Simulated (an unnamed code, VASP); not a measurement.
**Cross-check of CO2 between VASP and the unnamed code**

Aim: how closely do two programs agree when they are given the same cell, functional and k mesh? The structure shown comes from an earlier run, which isn't shown and may have moved the atoms alone.

Method: plane waves, with VASP 6.6.1 beside it; LDA, in the unnamed code.

## 1. Set-up

Symmetry: I-42d, No. 122, tetragonal system. Conventional cell: a = 3.949 Å, b = 3.949 Å, c = 6.028 Å, α = 90.00°, β = 90.00°, γ = 90.00°. Nearest to C lie 4 O at 1.39 Å. Nearest to O lie 2 C at 1.39 Å. Farther neighbours and most contacts between anions are not listed.

## 2. The unnamed code: elastic constants, LDA

The unnamed code runs on its default PAW (the set named soft_2) files.

Elastic constants are differences of stresses under small strains, so they test the stress and the mesh.

input.yaml reads:

```yaml
crystal:
  lattice:
    - [-1.974727, 1.974727, 3.014058]
    - [1.974727, -1.974727, 3.014058]
    - [1.974727, 1.974727, -3.014058]
  atoms:
    - { symbol: C, position: [0.75, 0.25, 0.5] }
    - { symbol: C, position: [0.0, 0.0, 0.0] }
    - { symbol: O, position: [0.7159996895, 0.125, 0.0909996895] }
    - { symbol: O, position: [0.0340003105, 0.625, 0.9090003105] }
    - { symbol: O, position: [0.375, 0.2840003105, 0.4090003105] }
    - { symbol: O, position: [0.875, 0.9659996895, 0.5909996895] }
kpoints:
  mp_grid: { grid: [8, 8, 8] }
hamiltonian:
  xc: lda
scf:
  occupations: { method: gaussian, width: 0.02 }
output:
  forces: true
  stress: true
  eigenvalues: true
elastic:
  mode: relaxed_ion
  stencil: two_point
```

On the command line:

```
$ dft run input.yaml --threads 4 --pin off --max-ram 16384MiB --backend cpu --events-out ev --progress --plain --runs-dir out
```

Numbers of over 12 decimals in the logs are rounded to 6 here.

Output:

```text
Engine: dft, aarch64-unknown-linux-gnu
Pseudopotentials: kind: paw
Pseudopotential: C, paw, valence charge 4, recommended cutoff 420 eV (normal), C.paw
Pseudopotential: O, paw, valence charge 6, recommended cutoff 420 eV (normal), O.paw
Functional definition: SPW92
  exchange = slater_x
  correlation = pw_c
Crystal: 6 atoms, lattice volume = 47.014 Å³
Basis set: ecut = 420 eV, 919 PW (Γ)
Bands: 22, of which v1, the nominal top of the filled ones, is band 16 counted from 1 (15 counted from 0)
Symmetry: 8 space group operations
Space group: I-42d (ITA 122), of the structure as read, at distance tolerance 3.6e-5 Å
k-points: 59 of 512 (time reversal used)
Non-local potential: C, projectors of the file, l = 0: 2, l = 1: 2, l = 2: 1
Non-local potential: O, projectors of the file, l = 0: 2, l = 1: 2, l = 2: 1
PAW form: soft (Blöchl's): semilocal exchange-correlation on the pseudo side does not see the compensation charge
PAW frozen core: C, regenerated for the run's functional, and the local potential with it (the file was generated under x = pbe(κ = 0.804, μ = 0.219515), c = pbe(β = 0.066725))
PAW frozen core: O, regenerated for the run's functional, and the local potential with it (the file was generated under x = pbe(κ = 0.804, μ = 0.219515), c = pbe(β = 0.066725))
PAW one-centre angular grid: C, 110 points (default); XC on 64 Gauss nodes
PAW one-centre angular grid: O, 110 points (default); XC on 64 Gauss nodes
Initial density: superposition of atomic densities (neutral atoms: chi_scale 0, normalization atom), corrected by the library's trained network
Initial wavefunctions: pseudopotential atomic-orbital guess
Functional: x = slater, c = lda
SCF iter   1: F=—  HF=-2703.020558 eV  |F-HF|=—  |Δ(HF+E_count)|=         —  Δρ=1.07e-2  dr2=4.53e-2  ethr=1.77e-3  ⟨swp⟩=5.8  Hψ=5860  notcnv=0
preconditioner: auto → none  [insulator: Δε(μ)=7.520 eV  Ē_g=18.962 eV  σ=0.020 eV  W_gap=1.00  n_scr=14 (ndim 8)  ℏωp=30.6 eV  f_vac=0.047  D(μ)=0.00/eV (n_scr^D=0)  ε∞_Penn≈3.6]
SCF iter   2: F=—  HF=-2703.006176 eV  |F-HF|=—  |Δ(HF+E_count)|=   1.44e-2  Δρ=3.66e-3  dr2=2.99e-3  ethr=1.42e-4  ⟨swp⟩=2.8  Hψ=2853  notcnv=0  defer=113
SCF iter   3: F=—  HF=-2703.005337 eV  |F-HF|=—  |Δ(HF+E_count)|=   8.39e-4  Δρ=1.58e-3  dr2=6.73e-4  ethr=9.35e-6  ⟨swp⟩=2.0  Hψ=2232  notcnv=0  defer=113
SCF iter   4: F=—  HF=-2703.005177 eV  |F-HF|=—  |Δ(HF+E_count)|=   1.60e-4  Δρ=4.93e-4  dr2=2.61e-5  ethr=2.10e-6  ⟨swp⟩=2.2  Hψ=1914  notcnv=0  defer=113
SCF iter   5: F=—  HF=-2703.005174 eV  |F-HF|=—  |Δ(HF+E_count)|=   3.66e-6  Δρ=3.97e-5  dr2=1.91e-7  ethr=8.17e-8  ⟨swp⟩=2.0  Hψ=2129  notcnv=0  defer=113
SCF iter   6: F=—  HF=-2703.005173 eV  |F-HF|=—  |Δ(HF+E_count)|=   9.35e-7  Δρ=6.91e-6  dr2=7.12e-9  ethr=5.97e-10  ⟨swp⟩=2.0  Hψ=1893  notcnv=0  defer=113
SCF iter   7: F=—  HF=-2703.005173 eV  |F-HF|=—  |Δ(HF+E_count)|=  5.31e-10  Δρ=5.36e-7  dr2=6.48e-11  ethr=2.23e-11  ⟨swp⟩=2.0  Hψ=1893  notcnv=0  defer=113
SCF iter   8: F=—  HF=-2703.005173 eV  |F-HF|=—  |Δ(HF+E_count)|=  8.19e-12  Δρ=5.98e-8  dr2=6.73e-13  ethr=2.03e-13 (applied; sched 1.00e-12)  ⟨swp⟩=2.0  Hψ=2115  notcnv=0  defer=113
SCF iter   9: F=-2703.005173 eV  HF=-2703.005173 eV  |F-HF|=9.09e-13  |Δ(HF+E_count)|=  9.09e-13  Δρ=4.78e-9  dr2=6.61e-15  ethr=1.00e-12  ⟨swp⟩=9.3  Hψ=5817  notcnv=0
SCF 1 converged in 9 iterations: F = -2703.005173 eV  dr2 = 6.61e-15
  greatest PAW one-centre occupation: 0.858 electrons in one spin orbital (limit 2), on the O atom at site 5 (counted from 0), in its partial waves of l = 0
relax step   1: F+E_penalty+E_count = -2703.00517272 eV  Δ(F+E_penalty+E_count) = +0.000e0 eV  max|allowed force component| = 3.793e-4 eV/Å  Δτ_max = 0.0000 Å  (9 SCF iters, accepted)
[...]
relax step   2: F+E_penalty+E_count = -2703.00517068 eV  Δ(F+E_penalty+E_count) = -5.284e-5 eV  max|allowed force component| = 8.766e-5 eV/Å  Δτ_max = 0.0008 Å  (8 SCF iters, accepted)
[...]
relax step   3: F+E_penalty+E_count = -2703.00517068 eV  Δ(F+E_penalty+E_count) = -6.903e-10 eV  max|allowed force component| = 7.050e-6 eV/Å  Δτ_max = 0.0000 Å  (5 SCF iters, accepted)
iter 1 solved again at ethr=1.00e-12 eV; its pass at ethr=3.10e-3 eV (dr2=2.19e-14 eV) is discarded
SCF iter   1: F=—  HF=-2703.005171 eV  |F-HF|=—  |Δ(HF+E_count)|=         —  Δρ=1.65e-8  dr2=1.85e-14  ethr=1.00e-12  ⟨swp⟩=2.6  Hψ=12606  notcnv=0
SCF iter   2: F=-2703.005171 eV  HF=-2703.005171 eV  |F-HF|=1.36e-12  |Δ(HF+E_count)|=    0.00e0  Δρ=8.10e-9  dr2=4.02e-15  ethr=1.00e-12  ⟨swp⟩=4.1  Hψ=6776  notcnv=0
SCF 48 converged in 2 iterations: F = -2703.005171 eV  dr2 = 4.02e-15
SCF converged after 7 iterations
Free energy (F): -2703.005173 eV
Harris-Foulkes:  -2703.005173 eV  (|F-HF|=9.09e-13)
Internal energy: -2703.005173 eV  (E = F + TS)
E sigma→0 (E₀):  -2703.005173 eV
Fermi energy:    8.472471 eV
--- Per-component energies (eV) ---
  E_band       = -126.723043
  E_kinetic    = 878.343445
  E_local      = -1804.531650  (includes V_loc(G=0)·N_el)
  E_nonlocal   = 254.317547
  E_hartree    = 597.570274
  E_xc         = -381.029996
  E_vxc        = -486.003702  (∫ρ·V_xc dr)
  E_paw        = -773.568703  (= ΣΔE_a)
  E_vpaw       = -163.999490  (= ΣTr[D̂ρ^β])
  E_aug_tail   = 0.010265  (compensation charges beyond the density's cutoff)
  E_ewald      = -1474.629705
  E_core_change = 0.513351  (= ΣΔE_core)
  E_smearing   = -0.000000  (= −TS)
  E_closure    = 0.000000  (closes the sum)
  Σ components = -2703.005173   (vs F -2703.005173, Δ=0.00e0)
--- Forces (eV/Å), atoms counted from 1 ---
  atom   1  C     -0.00000000    -0.00000000     0.00000000
  atom   2  C     -0.00000000     0.00000000     0.00000000
  atom   3  O     -0.00000000     0.00000008     0.00000000
  atom   4  O      0.00000000    -0.00000008    -0.00000000
  atom   5  O     -0.00000008     0.00000000    -0.00000000
  atom   6  O      0.00000008     0.00000000     0.00000000
  max |Σ_I F_I| component: 7.59e-17 eV/Å
--- Stress (GPa, compression-positive) ---
       -8.269447       0.000000      -0.000000
        0.000000      -8.269447      -0.000000
        0.000000      -0.000000     -11.563826
  P = ⅓ Tr σ = -9.3676 GPa (-93.676 kbar)
--- Band table (eV; the first three rows and the last of 59) ---
  k-point 0: bands = [... 12 lower, 3.5835, 3.7173, 3.7173, 4.0988, 12.2596, 13.7768, 13.7768, 14.0037, ... 2 higher]
  k-point 1: bands = [... 12 lower, 3.6060, 3.6173, 3.7086, 4.0077, 12.3966, 13.7853, 13.9796, 14.3579, ... 2 higher]
  k-point 2: bands = [... 12 lower, 3.4268, 3.4302, 4.0002, 4.0800, 12.6505, 13.7835, 14.6408, 14.7220, ... 2 higher]
  k-point 58: bands = [... 12 lower, 1.7811, 1.7811, 4.6853, 4.6853, 13.5641, 13.5641, 15.4262, 15.4262, ... 2 higher]
--- Elastic constants: 4 strain directions × 2 members + reference (group order 8) ---
  dense FFT box of the reference and of every strained cell: 30×30×30
  strains applied: 11, 33, 23, 12; error gains: componentwise 1.00 (the most a stress slope's error grows in a printed constant), spectral 1.41 (1 for all six strains in a standard setting)
  reference relaxed by the batch: 3 steps; max|allowed force component| 3.79e-4 eV/Å at the deck's positions, 3.29e-8 at the last accepted step, 8.43e-8 by the solve of record
  largest displacement 1.7e-5 Å; the constants are those of the deck's cell at these positions:
  atoms:
    - { symbol: C, position: [0.750000, 0.250000, 0.500000] }
    - { symbol: C, position: [0, 0, 0] }
    - { symbol: O, position: [0.715995, 0.125, 0.090995] }
    - { symbol: O, position: [0.034005, 0.625000, 0.909005] }
    - { symbol: O, position: [0.375, 0.284005, 0.409005] }
    - { symbol: O, position: [0.875000, 0.965995, 0.590995] }
  C = ∂σ_k/∂η_j (tension-positive GPa; Voigt order 11 22 33 23 13 12):
       281.671    -36.675     96.391      0.000      0.000      0.000
       -36.675    281.671     96.391      0.000      0.000      0.000
        92.918     92.918    290.974     -0.000      0.000      0.000
         0.000      0.000      0.000    154.038      0.000      0.000
         0.000      0.000      0.000      0.000    154.038      0.000
        -0.000      0.000      0.000      0.000      0.000    105.423
  reference stress σ⁰ (GPa):      8.269      8.269     11.564      0.000      0.000     -0.000
  C* (energy form; C + prestress term) asymmetry max|C*_kj − C*_jk| = 1.788e-1 GPa — a small one proves nothing (zero by symmetry where the batch's group is 432, −43m or m−3m); a large one is finite-difference/SCF noise where every solve meets its electron count
  moduli (Voigt/Reuss/Hill, GPa): K = 128.84/119.04/123.94   G = 129.48/115.64/122.56   E = 276.53   ν = 0.128
  mechanically stable: yes (min eigenvalue of sym C = 105.42 GPa)
  strain η (Voigt 11):  stress-route row diagonal C_11 = 281.67 GPa, energy-path curvature d²(F+E_count+ΔE)/dδ²/Ω₀ = 281.45 GPa
         δ    σ_11 (GPa)             F (eV)   n_scf  n_hpsi   n_pw
    -2.000e-3       7.7035       -2703.0100025       2   20242    938   relax 4 steps, max|allowed force component| 1.92e-5 eV/Å
     2.000e-3       8.8302       -2703.0001218       2   20125    938   relax 4 steps, max|allowed force component| 2.63e-7 eV/Å
  strain η (Voigt 33):  stress-route row diagonal C_33 = 290.97 GPa, energy-path curvature d²(F+E_count+ΔE)/dδ²/Ω₀ = 290.91 GPa
         δ    σ_33 (GPa)             F (eV)   n_scf  n_hpsi   n_pw
    -2.000e-3      10.9812       -2703.0119852       2   12422    938   relax 3 steps, max|allowed force component| 2.96e-8 eV/Å
     2.000e-3      12.1451       -2702.9981612       2   12419    938   relax 3 steps, max|allowed force component| 3.48e-8 eV/Å
  strain η (Voigt 23):  stress-route row diagonal C_44 = 154.04 GPa, energy-path curvature d²(F+E_count+ΔE)/dδ²/Ω₀ = 149.36 GPa
         δ    σ_23 (GPa)             F (eV)   n_scf  n_hpsi   n_pw
    -2.000e-3      -0.3081       -2703.0051516       2   31727    938   relax 7 steps, max|allowed force component| 2.28e-6 eV/Å
     2.000e-3       0.3081       -2703.0051516       2   31744    938   relax 6 steps, max|allowed force component| 4.25e-6 eV/Å
  strain η (Voigt 12):  stress-route row diagonal C_66 = 105.42 GPa, energy-path curvature d²(F+E_count+ΔE)/dδ²/Ω₀ = 101.27 GPa
         δ    σ_12 (GPa)             F (eV)   n_scf  n_hpsi   n_pw
    -2.000e-3      -0.2108       -2703.0051707       2   20074    938   relax 6 steps, max|allowed force component| 2.51e-7 eV/Å
     2.000e-3       0.2108       -2703.0051707       2   20018    938   relax 3 steps, max|allowed force component| 7.05e-6 eV/Å
```

The job ended after 1.9 min (4 threads of Arm Neoverse V1, shared host; peak memory 0.48 GiB).

(Part 1 of 2 ends here.)

[Lines on the potential files, build, host, timing and source positions are cut from VASP's logs without a mark.]

[Logs are printed without paths, hosts, clocks, repeated set-up lines and the standing remarks that a program may print on its own settings, such as how far it seeks lower states.]

[Hosts, paths, dates, database ids (printed as entryN), source tags and the programs' standing remarks are cut or masked in the printed files.]

[VASP runs that did not converge can be left out without a line of their own.]
